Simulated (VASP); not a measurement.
# AgI: the band gap up a ladder of functionals, part 5 of 6

Wanted: bands and gap of AgI from one functional after another. LASPH is on for some levels and off for others; the table marks which. The start is a cell from a database of measured crystal structures.

VASP 6.6.1, plane waves and PAW; the level of theory is named at each step.

So far, least gap on mesh and path (eV): step 2 (bands, level LDA, k 4×4×4) 1.07; step 5 (bands, level AM05, k 4×4×4) 1.32; step 7 (bands, level HSE06, k 4×4×4) 2.49; step 8 (bands, level HSEsol, k 4×4×4) 2.34; step 9 (bands, level PBE0, k 4×4×4) 3.16.

The database entry behind the starting cell differs from later determinations by our own check (about 0.3 % short), so it need not match the best structure at ambient conditions.

## 10. Bands with PBE + SOC

This step: PBE, spin-orbit coupling; plane waves and PAW (Ag, I) (VASP 6.6.1).

Spin-orbit coupling needs spinors and the noncollinear program, where each band holds one electron.

INCAR

```
SYSTEM = AgI
PREC = Accurate
ENCUT = 400
EDIFF = 1E-06
NELM = 100
ISMEAR = 0
SIGMA = 0.02
LREAL = .FALSE.
ALGO = Normal
GGA = PE
LNONCOLLINEAR = .TRUE.
MAGMOM = 0 0 0 0 0 0
NBANDS = 30
GGA_COMPAT = .FALSE.
LASPH = .TRUE.
LSORBIT = .TRUE.
LMAXMIX = 4
LORBIT = 11
LWAVE = .FALSE.
LCHARG = .FALSE.
KPAR = 4
```

POSCAR

```
AgI
1.0
    0.0000000000      3.2365000000      3.2365000000
    3.2365000000      0.0000000000      3.2365000000
    3.2365000000      3.2365000000      0.0000000000
Ag I
1 1
Direct
    0.0000000000      0.0000000000      0.0000000000
    0.2500000000      0.2500000000      0.2500000000
```

KPOINTS

```
Automatic mesh
0
Gamma
4 4 4
0 0 0
```

KPOINTS_OPT

```
Line mode
16
Line-mode
Reciprocal
  0.00000000   0.00000000   0.00000000 GAMMA
  0.50000000   0.00000000   0.50000000 X

  0.50000000   0.00000000   0.50000000 X
  0.50000000   0.25000000   0.75000000 W

  0.50000000   0.25000000   0.75000000 W
  0.37500000   0.37500000   0.75000000 K

  0.37500000   0.37500000   0.75000000 K
  0.00000000   0.00000000   0.00000000 GAMMA

  0.00000000   0.00000000   0.00000000 GAMMA
  0.50000000   0.50000000   0.50000000 L

  0.50000000   0.50000000   0.50000000 L
  0.62500000   0.25000000   0.62500000 U

  0.62500000   0.25000000   0.62500000 U
  0.50000000   0.25000000   0.75000000 W

  0.50000000   0.25000000   0.75000000 W
  0.50000000   0.50000000   0.50000000 L

  0.50000000   0.50000000   0.50000000 L
  0.37500000   0.37500000   0.75000000 K

  0.62500000   0.25000000   0.62500000 U
  0.50000000   0.00000000   0.50000000 X
```

The projector-augmented-wave data sets are Ag and I (PBE family, release 64).

Started as:

```sh
mpirun -np 4 vasp_ncl
```

Numbers of over 12 decimals in the logs are rounded to 6 here.

Output:

```text
[... set-up lines as in an earlier step ...]
 entering main loop
       N       E                     dE             d eps       ncg     rms          rms(c)
DAV:   1     0.872285062014E+02    0.87229E+02   -0.65306E+03   608   0.821E+02
DAV:   2    -0.727307680202E+00   -0.87956E+02   -0.83835E+02   682   0.193E+02
DAV:   3    -0.490892013290E+01   -0.41816E+01   -0.41546E+01   704   0.418E+01
DAV:   4    -0.498562070481E+01   -0.76701E-01   -0.76688E-01   740   0.561E+00
[...]
DAV:  11    -0.489304733328E+01   -0.29602E-04   -0.10571E-05   680   0.279E-02    0.213E-02
DAV:  12    -0.489307564779E+01   -0.28315E-04   -0.30736E-05   636   0.399E-02    0.162E-02
DAV:  13    -0.489307569800E+01   -0.50212E-07   -0.15894E-06   688   0.161E-02
   1 F= -.48930757E+01 E0= -.48930757E+01  d E =-.365446E-12  mag=    -0.0000     0.0000     0.0000
 Start KPOINTS_OPT (optional k-point list driver)
k-point batch [1-10\160]
       N       E                     dE             ncg
DAV:   1     0.894476000293E+03    0.35512E+02      616
DAV:   2    -0.386973122647E+02   -0.93317E+03      674
DAV:   3    -0.860449284466E+02   -0.47348E+02      696
DAV:   4    -0.868904589923E+02   -0.84553E+00      770
DAV:   5    -0.868978544633E+02   -0.73955E-02      690
DAV:   6    -0.868980670158E+02   -0.21255E-03      764
DAV:   7    -0.868980718045E+02   -0.47887E-05      692
DAV:   8    -0.868980719440E+02   -0.13950E-06      520
[...]
k-point batch [151-160\160]
       N       E                     dE             ncg
DAV:   1     0.752728435810E+03   -0.42073E+04      600
DAV:   2    -0.117276897534E+03   -0.87001E+03      678
DAV:   3    -0.153356962278E+03   -0.36080E+02      786
DAV:   4    -0.154038487892E+03   -0.68153E+00      756
DAV:   5    -0.154048229179E+03   -0.97413E-02      728
DAV:   6    -0.154048692953E+03   -0.46377E-03      810
DAV:   7    -0.154048708179E+03   -0.15226E-04      728
DAV:   8    -0.154048709136E+03   -0.95620E-06      556
```

It took 2.5 min on 4 MPI ranks of Intel Xeon Platinum 8488C (Sapphire Rapids), shared host; peak memory 1.2 GiB.

From OUTCAR (step 10):

```text
  Total        0.9446340      0.9446340      0.9446340     -0.0000000      0.0000000      0.0000000
  in kB       22.3211900     22.3211900     22.3211900     -0.0000000      0.0000000      0.0000000
  external PRESSURE =      22.3211900 kB  Pullay stress =       0.0000000 kB

 POSITION                                       TOTAL-FORCE (eV/Angst)
 -----------------------------------------------------------------------------------
      0.00000      0.00000      0.00000         0.000000      0.000000     -0.000000
      1.61825      1.61825      1.61825        -0.000000     -0.000000      0.000000
 -----------------------------------------------------------------------------------
    total drift:                               -0.000000     -0.000000     -0.000000

  FREE ENERGIE OF THE ION-ELECTRON SYSTEM (eV)
  ---------------------------------------------------
  free  energy   TOTEN  =        -4.8930756980 eV

  energy  without entropy=       -4.8930756980  energy(sigma->0) =       -4.89307570

 magnetization (x)
# of ion       s       p       d       tot
------------------------------------------
    1        0.000   0.000   0.000   0.000
    2        0.000   0.000   0.000   0.000
--------------------------------------------------
tot          0.000   0.000   0.000   0.000

 magnetization (y)
# of ion       s       p       d       tot
------------------------------------------
    1        0.000   0.000   0.000   0.000
    2        0.000   0.000   0.000   0.000
--------------------------------------------------
tot          0.000   0.000   0.000   0.000

 magnetization (z)
# of ion       s       p       d       tot
------------------------------------------
    1       -0.000   0.000  -0.000  -0.000
    2        0.000  -0.000  -0.000  -0.000
--------------------------------------------------
tot         -0.000   0.000  -0.000  -0.000

[... 1 part as in an earlier step ...]

[... 2 further parts left out ...]
[key lines of the parts left out:]
E-fermi :   3.5714
```

LASPH is switched on together with spin-orbit coupling, so the change from the scalar run holds both.

Electronic bands along the path, in eV, zero at the valence-band top; v1 is the highest filled band, c1 the lowest empty one:

| point | v4 | v3 | v2 | v1 | c1 | c2 | c3 | c4 |
| --- | --- | --- | --- | --- | --- | --- | --- | --- |
| Γ | 0.00 | 0.00 | 0.00 | 0.00 | 1.11 | 1.11 | 5.32 | 5.32 |
| 0.47 of the way | -1.19 | -1.19 | -0.88 | -0.88 | 3.05 | 3.05 | 4.14 | 4.14 |
| X | -2.23 | -2.23 | -1.84 | -1.84 | 3.36 | 3.36 | 3.61 | 3.61 |
| 0.47 of the way | -2.28 | -2.23 | -1.87 | -1.85 | 3.81 | 3.87 | 3.91 | 4.04 |
| W | -2.43 | -2.39 | -1.85 | -1.83 | 4.36 | 4.71 | 4.97 | 5.01 |
| 0.47 of the way | -2.36 | -2.27 | -1.79 | -1.73 | 4.06 | 4.21 | 4.75 | 4.90 |
| K | -2.28 | -2.22 | -1.66 | -1.61 | 3.67 | 3.71 | 4.68 | 4.87 |
| 0.47 of the way | -1.58 | -1.41 | -0.68 | -0.62 | 3.13 | 3.26 | 5.29 | 5.43 |
| Γ | 0.00 | 0.00 | 0.00 | 0.00 | 1.11 | 1.11 | 5.32 | 5.32 |
| 0.53 of the way | -0.79 | -0.79 | -0.48 | -0.40 | 2.43 | 2.43 | 5.58 | 5.58 |
| L | -1.10 | -1.10 | -0.79 | -0.79 | 2.52 | 2.52 | 5.93 | 5.93 |
| 0.47 of the way | -1.64 | -1.57 | -1.16 | -1.15 | 3.27 | 3.38 | 5.28 | 5.34 |
| U | -2.28 | -2.22 | -1.66 | -1.61 | 3.67 | 3.71 | 4.68 | 4.87 |
| 0.47 of the way | -2.34 | -2.26 | -1.77 | -1.71 | 3.98 | 4.11 | 4.73 | 4.89 |
| W | -2.43 | -2.39 | -1.85 | -1.83 | 4.36 | 4.71 | 4.97 | 5.01 |
| 0.53 of the way | -1.78 | -1.66 | -1.32 | -1.21 | 3.49 | 3.63 | 5.21 | 5.22 |
| L | -1.10 | -1.10 | -0.79 | -0.79 | 2.52 | 2.52 | 5.93 | 5.93 |
| 0.47 of the way | -1.64 | -1.57 | -1.16 | -1.15 | 3.27 | 3.38 | 5.28 | 5.34 |
| K | -2.28 | -2.22 | -1.66 | -1.61 | 3.67 | 3.71 | 4.68 | 4.87 |
| jump to U | -2.28 | -2.22 | -1.66 | -1.61 | 3.67 | 3.71 | 4.68 | 4.87 |
| 0.47 of the way | -2.24 | -2.21 | -1.84 | -1.82 | 3.53 | 3.54 | 3.92 | 4.03 |
| X | -2.23 | -2.23 | -1.84 | -1.84 | 3.36 | 3.36 | 3.61 | 3.61 |

Of the projections kept (Ag, I), the largest for each band there; the rest of the weight can lie on other orbitals:

| point | v4 | v3 | v2 | v1 | c1 | c2 | c3 | c4 |
| --- | --- | --- | --- | --- | --- | --- | --- | --- |
| Γ | I 0.57 | I 0.57 | I 0.57 | I 0.57 | Ag 0.63 | Ag 0.63 | Ag 0.67 | Ag 0.67 |
| X | Ag 0.59 | Ag 0.59 | Ag 0.54 | Ag 0.54 | Ag 0.66 | Ag 0.66 | Ag 0.68 | Ag 0.68 |
| W | Ag 0.63 | I 0.51 | Ag 0.65 | Ag 0.73 | Ag 0.56 | Ag 0.52 | I 0.59 | I 0.60 |
| K | Ag 0.80 | Ag 0.65 | Ag 0.52 | Ag 0.57 | Ag 0.66 | Ag 0.66 | I 0.52 | I 0.54 |
| Γ | I 0.57 | I 0.57 | I 0.57 | I 0.57 | Ag 0.63 | Ag 0.63 | Ag 0.67 | Ag 0.67 |
| L | Ag 0.56 | Ag 0.56 | I 0.57 | I 0.57 | Ag 0.68 | Ag 0.68 | Ag 0.60 | Ag 0.60 |

The gap is 1.11 eV, direct at Γ. Against PBE that is -0.23 eV; this run took 4.4 times the core time.

## 11. Starting orbitals for the hybrid with PBE + SOC

Again a semilocal start for the hybrid that follows.

INCAR: that of step 10 with these lines changed.

```diff
@@ -3,3 +3,3 @@
 ENCUT = 400
-EDIFF = 1E-06
+EDIFF = 1E-05
 NELM = 100
@@ -18,3 +18,3 @@
 LORBIT = 11
-LWAVE = .FALSE.
+LWAVE = .TRUE.
 LCHARG = .FALSE.
```

POSCAR is that of step 10.

KPOINTS is that of step 10.

Started as:

```sh
mpirun -np 4 vasp_ncl
```

Output:

```text
[... set-up lines as in an earlier step ...]
 entering main loop
       N       E                     dE             d eps       ncg     rms          rms(c)
[... 10 cycles as in an earlier step ...]
DAV:  11    -0.489304731848E+01   -0.29587E-04   -0.10423E-05   616   0.279E-02    0.213E-02
DAV:  12    -0.489307567989E+01   -0.28361E-04   -0.31048E-05   628   0.403E-02    0.164E-02
DAV:  13    -0.489307571228E+01   -0.32387E-07   -0.16047E-06   494   0.164E-02
   1 F= -.48930757E+01 E0= -.48930757E+01  d E =-.365563E-12  mag=    -0.0000     0.0000     0.0000
 writing wavefunctions
```

Wall time 29 s (4 MPI ranks); peak memory 1.2 GiB; 1.9 min of CPU time.

Parts of OUTCAR (step 11):

```text
   NELECT =      18.0000    total number of electrons

 E-fermi :   3.5714

 k-point     1 :       0.0000    0.0000    0.0000
  band No.  band energies     occupation
    ...
     14       2.8557      1.00000
     15       3.4805      1.00000
     16       3.4805      1.00000
     17       3.4805      1.00000
     18       3.4805      1.00000
     19       4.5926      0.00000
     20       4.5926      0.00000
     21       8.7987      0.00000
     22       8.7987      0.00000
     23       9.0636      0.00000
    ...

  Total        0.9444879      0.9444879      0.9444879     -0.0000000      0.0000000     -0.0000000
  in kB       22.3177375     22.3177375     22.3177375     -0.0000000      0.0000000     -0.0000000
  external PRESSURE =      22.3177375 kB  Pullay stress =       0.0000000 kB

  FREE ENERGIE OF THE ION-ELECTRON SYSTEM (eV)
  ---------------------------------------------------
  free  energy   TOTEN  =        -4.8930757123 eV

  energy  without entropy=       -4.8930757123  energy(sigma->0) =       -4.89307571

 Spin-Orbit-Coupling matrix elements
 Ion:    1  E_soc:     -0.0463410
 Ion:    2  E_soc:     -0.2609603

 magnetization (x)
# of ion       s       p       d       tot
------------------------------------------
    1        0.000  -0.000   0.000   0.000
    2       -0.000  -0.000   0.000  -0.000
--------------------------------------------------
tot          0.000  -0.000   0.000   0.000

 magnetization (y)
# of ion       s       p       d       tot
------------------------------------------
    1        0.000  -0.000   0.000   0.000
    2        0.000  -0.000  -0.000  -0.000
--------------------------------------------------
tot          0.000  -0.000  -0.000   0.000

 magnetization (z)
# of ion       s       p       d       tot
------------------------------------------
    1        0.000   0.000   0.000   0.000
    2        0.000   0.000   0.000   0.000
--------------------------------------------------
tot          0.000   0.000   0.000   0.000

[... 8 parts as in an earlier step ...]

[... 10 further parts left out ...]
```

This step gave:

- gap on the k-mesh: 1.112 eV
- least direct gap on the k-mesh: 1.112 eV

On-site spin-orbit energy by atom:

| atom | on-site spin-orbit energy (eV) |
| --- | --- |
| Ag1 | -0.046 |
| I2 | -0.261 |

The run ends at a pressure of 2.23 GPa.

## 12. Bands with HSE06 + SOC

This step: HSE06, spin-orbit coupling; plane waves and PAW (Ag, I) (VASP 6.6.1).

INCAR

```
SYSTEM = AgI
PREC = Accurate
ENCUT = 400
EDIFF = 1E-06
NELM = 100
ISMEAR = 0
SIGMA = 0.02
LREAL = .FALSE.
ALGO = Normal
LHFCALC = .TRUE.
AEXX = 0.25
GGA = PE
HFSCREEN = 0.2
LASPH = .TRUE.
LNONCOLLINEAR = .TRUE.
MAGMOM = 0 0 0 0 0 0
NBANDS = 30
GGA_COMPAT = .FALSE.
LSORBIT = .TRUE.
LMAXMIX = 4
PRECFOCK = Fast
LORBIT = 11
LWAVE = .FALSE.
LCHARG = .FALSE.
KPAR = 4
```

POSCAR is that of step 11.

KPOINTS is that of step 11.

KPOINTS_OPT: that of step 10 with these lines changed.

```diff
@@ -1,3 +1,3 @@
 Line mode
-16
+6
 Line-mode
```

The WAVECAR or CHGCAR of an earlier step is read.

Started as:

```sh
mpirun -np 4 vasp_ncl
```

Output:

```text
[... set-up lines as in an earlier step ...]
 entering main loop
       N       E                     dE             d eps       ncg     rms          rms(c)
DAV:   1    -0.585624094536E+01   -0.58562E+01   -0.46439E-01   600   0.854E+00    0.294E+00
DAV:   2    -0.585706202707E+01   -0.82108E-03   -0.11415E-01   636   0.378E+00    0.262E+00
DAV:   3    -0.585697170014E+01    0.90327E-04   -0.95416E-03   654   0.114E+00    0.168E+00
DAV:   4    -0.585694552622E+01    0.26174E-04   -0.61551E-04   678   0.183E-01    0.929E-01
DAV:   5    -0.585686192821E+01    0.83598E-04   -0.48529E-05   684   0.967E-02    0.537E-01
DAV:   6    -0.585684373098E+01    0.18197E-04   -0.26909E-05   770   0.437E-02    0.313E-01
DAV:   7    -0.585684108500E+01    0.26460E-05   -0.51863E-06   672   0.177E-02    0.188E-01
DAV:   8    -0.585684174806E+01   -0.66305E-06   -0.16321E-06   708   0.900E-03
   1 F= -.58568417E+01 E0= -.58568417E+01  d E =-.159871E-18  mag=    -0.0000     0.0000     0.0000
 Start KPOINTS_OPT (optional k-point list driver)
k-point batch [1-10\60]
       N       E                     dE             ncg
DAV:   1     0.796352824325E+03   -0.25892E+04      632
DAV:   2    -0.281315209898E+03   -0.10777E+04      656
DAV:   3    -0.346249636898E+03   -0.64934E+02      708
DAV:   4    -0.347802117884E+03   -0.15525E+01      786
DAV:   5    -0.347818195060E+03   -0.16077E-01      700
DAV:   6    -0.347818426019E+03   -0.23096E-03      772
DAV:   7    -0.347818429870E+03   -0.38507E-05      690
DAV:   8    -0.347818429956E+03   -0.85530E-07      518
[...]
k-point batch [51-60\60]
       N       E                     dE             ncg
DAV:   1     0.763730621708E+03   -0.38930E+04      608
DAV:   2    -0.313162221993E+03   -0.10769E+04      672
DAV:   3    -0.372934681258E+03   -0.59772E+02      722
DAV:   4    -0.374276428062E+03   -0.13417E+01      764
DAV:   5    -0.374292662705E+03   -0.16235E-01      706
DAV:   6    -0.374293023024E+03   -0.36032E-03      762
DAV:   7    -0.374293027891E+03   -0.48677E-05      692
DAV:   8    -0.374293027976E+03   -0.84216E-07      500
```

Elapsed: 48 min, on 4 MPI ranks; peak memory 1.6 GiB; 3.2 h of CPU time.

OUTCAR, selected parts (step 12):

```text
 POSITION                                       TOTAL-FORCE (eV/Angst)
 -----------------------------------------------------------------------------------
      0.00000      0.00000      0.00000        -0.000000      0.000000      0.000000
      1.61825      1.61825      1.61825         0.000000     -0.000000     -0.000000
 -----------------------------------------------------------------------------------
    total drift:                               -0.000001      0.000000      0.000002

  FREE ENERGIE OF THE ION-ELECTRON SYSTEM (eV)
  ---------------------------------------------------
  free  energy   TOTEN  =        -5.8568417481 eV

  energy  without entropy=       -5.8568417481  energy(sigma->0) =       -5.85684175

 magnetization (x)
# of ion       s       p       d       tot
------------------------------------------
    1       -0.000  -0.000   0.000  -0.000
    2        0.000  -0.000   0.000   0.000
--------------------------------------------------
tot         -0.000  -0.000   0.000  -0.000

 magnetization (y)
# of ion       s       p       d       tot
------------------------------------------
    1       -0.000   0.000   0.000  -0.000
    2       -0.000   0.000  -0.000  -0.000
--------------------------------------------------
tot         -0.000   0.000  -0.000  -0.000

 magnetization (z)
# of ion       s       p       d       tot
------------------------------------------
    1       -0.000  -0.000   0.000  -0.000
    2        0.000  -0.000  -0.000  -0.000
--------------------------------------------------
tot         -0.000  -0.000   0.000  -0.000

[... 1 part as in an earlier step ...]

[... 2 further parts left out ...]
[key lines of the parts left out:]
E-fermi :   2.8718
```

The electronic bands at the labelled points (eV, zero at the valence-band top; v1 is the highest filled band, c1 the lowest empty one):

| point | v4 | v3 | v2 | v1 | c1 | c2 | c3 | c4 |
| --- | --- | --- | --- | --- | --- | --- | --- | --- |
| Γ | 0.00 | 0.00 | 0.00 | 0.00 | 2.23 | 2.23 | 6.49 | 6.49 |
| 0.40 of the way | -1.06 | -1.06 | -0.74 | -0.74 | 3.87 | 3.87 | 5.47 | 5.47 |
| X | -2.44 | -2.44 | -1.98 | -1.98 | 4.31 | 4.31 | 4.75 | 4.75 |
| 0.40 of the way | -2.52 | -2.39 | -2.03 | -2.03 | 4.68 | 4.71 | 5.00 | 5.11 |
| W | -2.65 | -2.52 | -2.08 | -2.05 | 5.67 | 5.97 | 6.04 | 6.05 |
| 0.40 of the way | -2.65 | -2.44 | -2.03 | -1.93 | 5.33 | 5.46 | 5.89 | 6.07 |
| K | -2.62 | -2.42 | -1.79 | -1.77 | 4.77 | 4.79 | 5.85 | 6.04 |
| 0.60 of the way | -1.21 | -1.05 | -0.48 | -0.42 | 3.79 | 3.85 | 6.20 | 6.26 |
| Γ | 0.00 | 0.00 | 0.00 | 0.00 | 2.23 | 2.23 | 6.49 | 6.49 |
| 0.60 of the way | -0.97 | -0.97 | -0.59 | -0.52 | 3.65 | 3.65 | 6.95 | 6.95 |
| L | -1.23 | -1.23 | -0.83 | -0.83 | 3.68 | 3.68 | 7.08 | 7.08 |
| 0.40 of the way | -1.68 | -1.58 | -1.16 | -1.16 | 4.31 | 4.39 | 6.47 | 6.51 |
| U | -2.62 | -2.42 | -1.79 | -1.77 | 4.77 | 4.79 | 5.85 | 6.04 |
| 0.40 of the way | -2.64 | -2.42 | -1.93 | -1.84 | 5.05 | 5.11 | 5.86 | 6.06 |
| W | -2.65 | -2.52 | -2.08 | -2.05 | 5.67 | 5.97 | 6.04 | 6.05 |
| 0.40 of the way | -2.30 | -2.07 | -1.67 | -1.52 | 5.11 | 5.28 | 6.10 | 6.12 |
| L | -1.23 | -1.23 | -0.83 | -0.83 | 3.68 | 3.68 | 7.08 | 7.08 |
| 0.40 of the way | -1.68 | -1.58 | -1.16 | -1.16 | 4.31 | 4.39 | 6.47 | 6.51 |
| K | -2.62 | -2.42 | -1.79 | -1.77 | 4.77 | 4.79 | 5.85 | 6.04 |
| jump to U | -2.62 | -2.42 | -1.79 | -1.77 | 4.77 | 4.79 | 5.85 | 6.04 |
| 0.40 of the way | -2.55 | -2.39 | -1.97 | -1.96 | 4.57 | 4.59 | 5.16 | 5.28 |
| X | -2.44 | -2.44 | -1.98 | -1.98 | 4.31 | 4.31 | 4.75 | 4.75 |

Of the projections kept (Ag, I), the largest for each band there; the rest of the weight can lie on other orbitals:

| point | v4 | v3 | v2 | v1 | c1 | c2 | c3 | c4 |
| --- | --- | --- | --- | --- | --- | --- | --- | --- |
| Γ | I 0.63 | I 0.63 | I 0.62 | I 0.63 | Ag 0.63 | Ag 0.63 | Ag 0.66 | Ag 0.66 |
| X | I 0.56 | I 0.56 | I 0.59 | I 0.59 | Ag 0.64 | Ag 0.64 | Ag 0.70 | Ag 0.70 |
| W | Ag 0.53 | I 0.65 | Ag 0.60 | Ag 0.54 | Ag 0.58 | I 0.60 | Ag 0.56 | I 0.57 |
| K | Ag 0.70 | Ag 0.54 | I 0.59 | I 0.54 | Ag 0.67 | Ag 0.67 | Ag 0.51 | I 0.51 |
| Γ | I 0.63 | I 0.63 | I 0.62 | I 0.63 | Ag 0.63 | Ag 0.63 | Ag 0.66 | Ag 0.66 |
| L | I 0.52 | I 0.52 | I 0.63 | I 0.63 | Ag 0.69 | Ag 0.69 | Ag 0.59 | Ag 0.59 |

The gap is 2.23 eV, direct at Γ. Against HSE06 that is -0.26 eV; this run took 5.9 times the core time.

(Part 5 of 6 ends here.)

[Lines on the potential files, build, host, timing and source positions are cut from VASP's logs without a mark.]

[Logs are printed without paths, hosts, clocks, repeated set-up lines and the standing remarks that a program may print on its own settings, such as how far it seeks lower states.]

[Hosts, paths, dates, database ids (printed as entryN), source tags and the programs' standing remarks are cut or masked in the printed files.]

[A measured line is paired with the nearest computed mode of its activity, which favours agreement.]

[In band tables of VASP the shares of atoms and orbitals are scaled to a sum of 1 inside the atoms' spheres.]
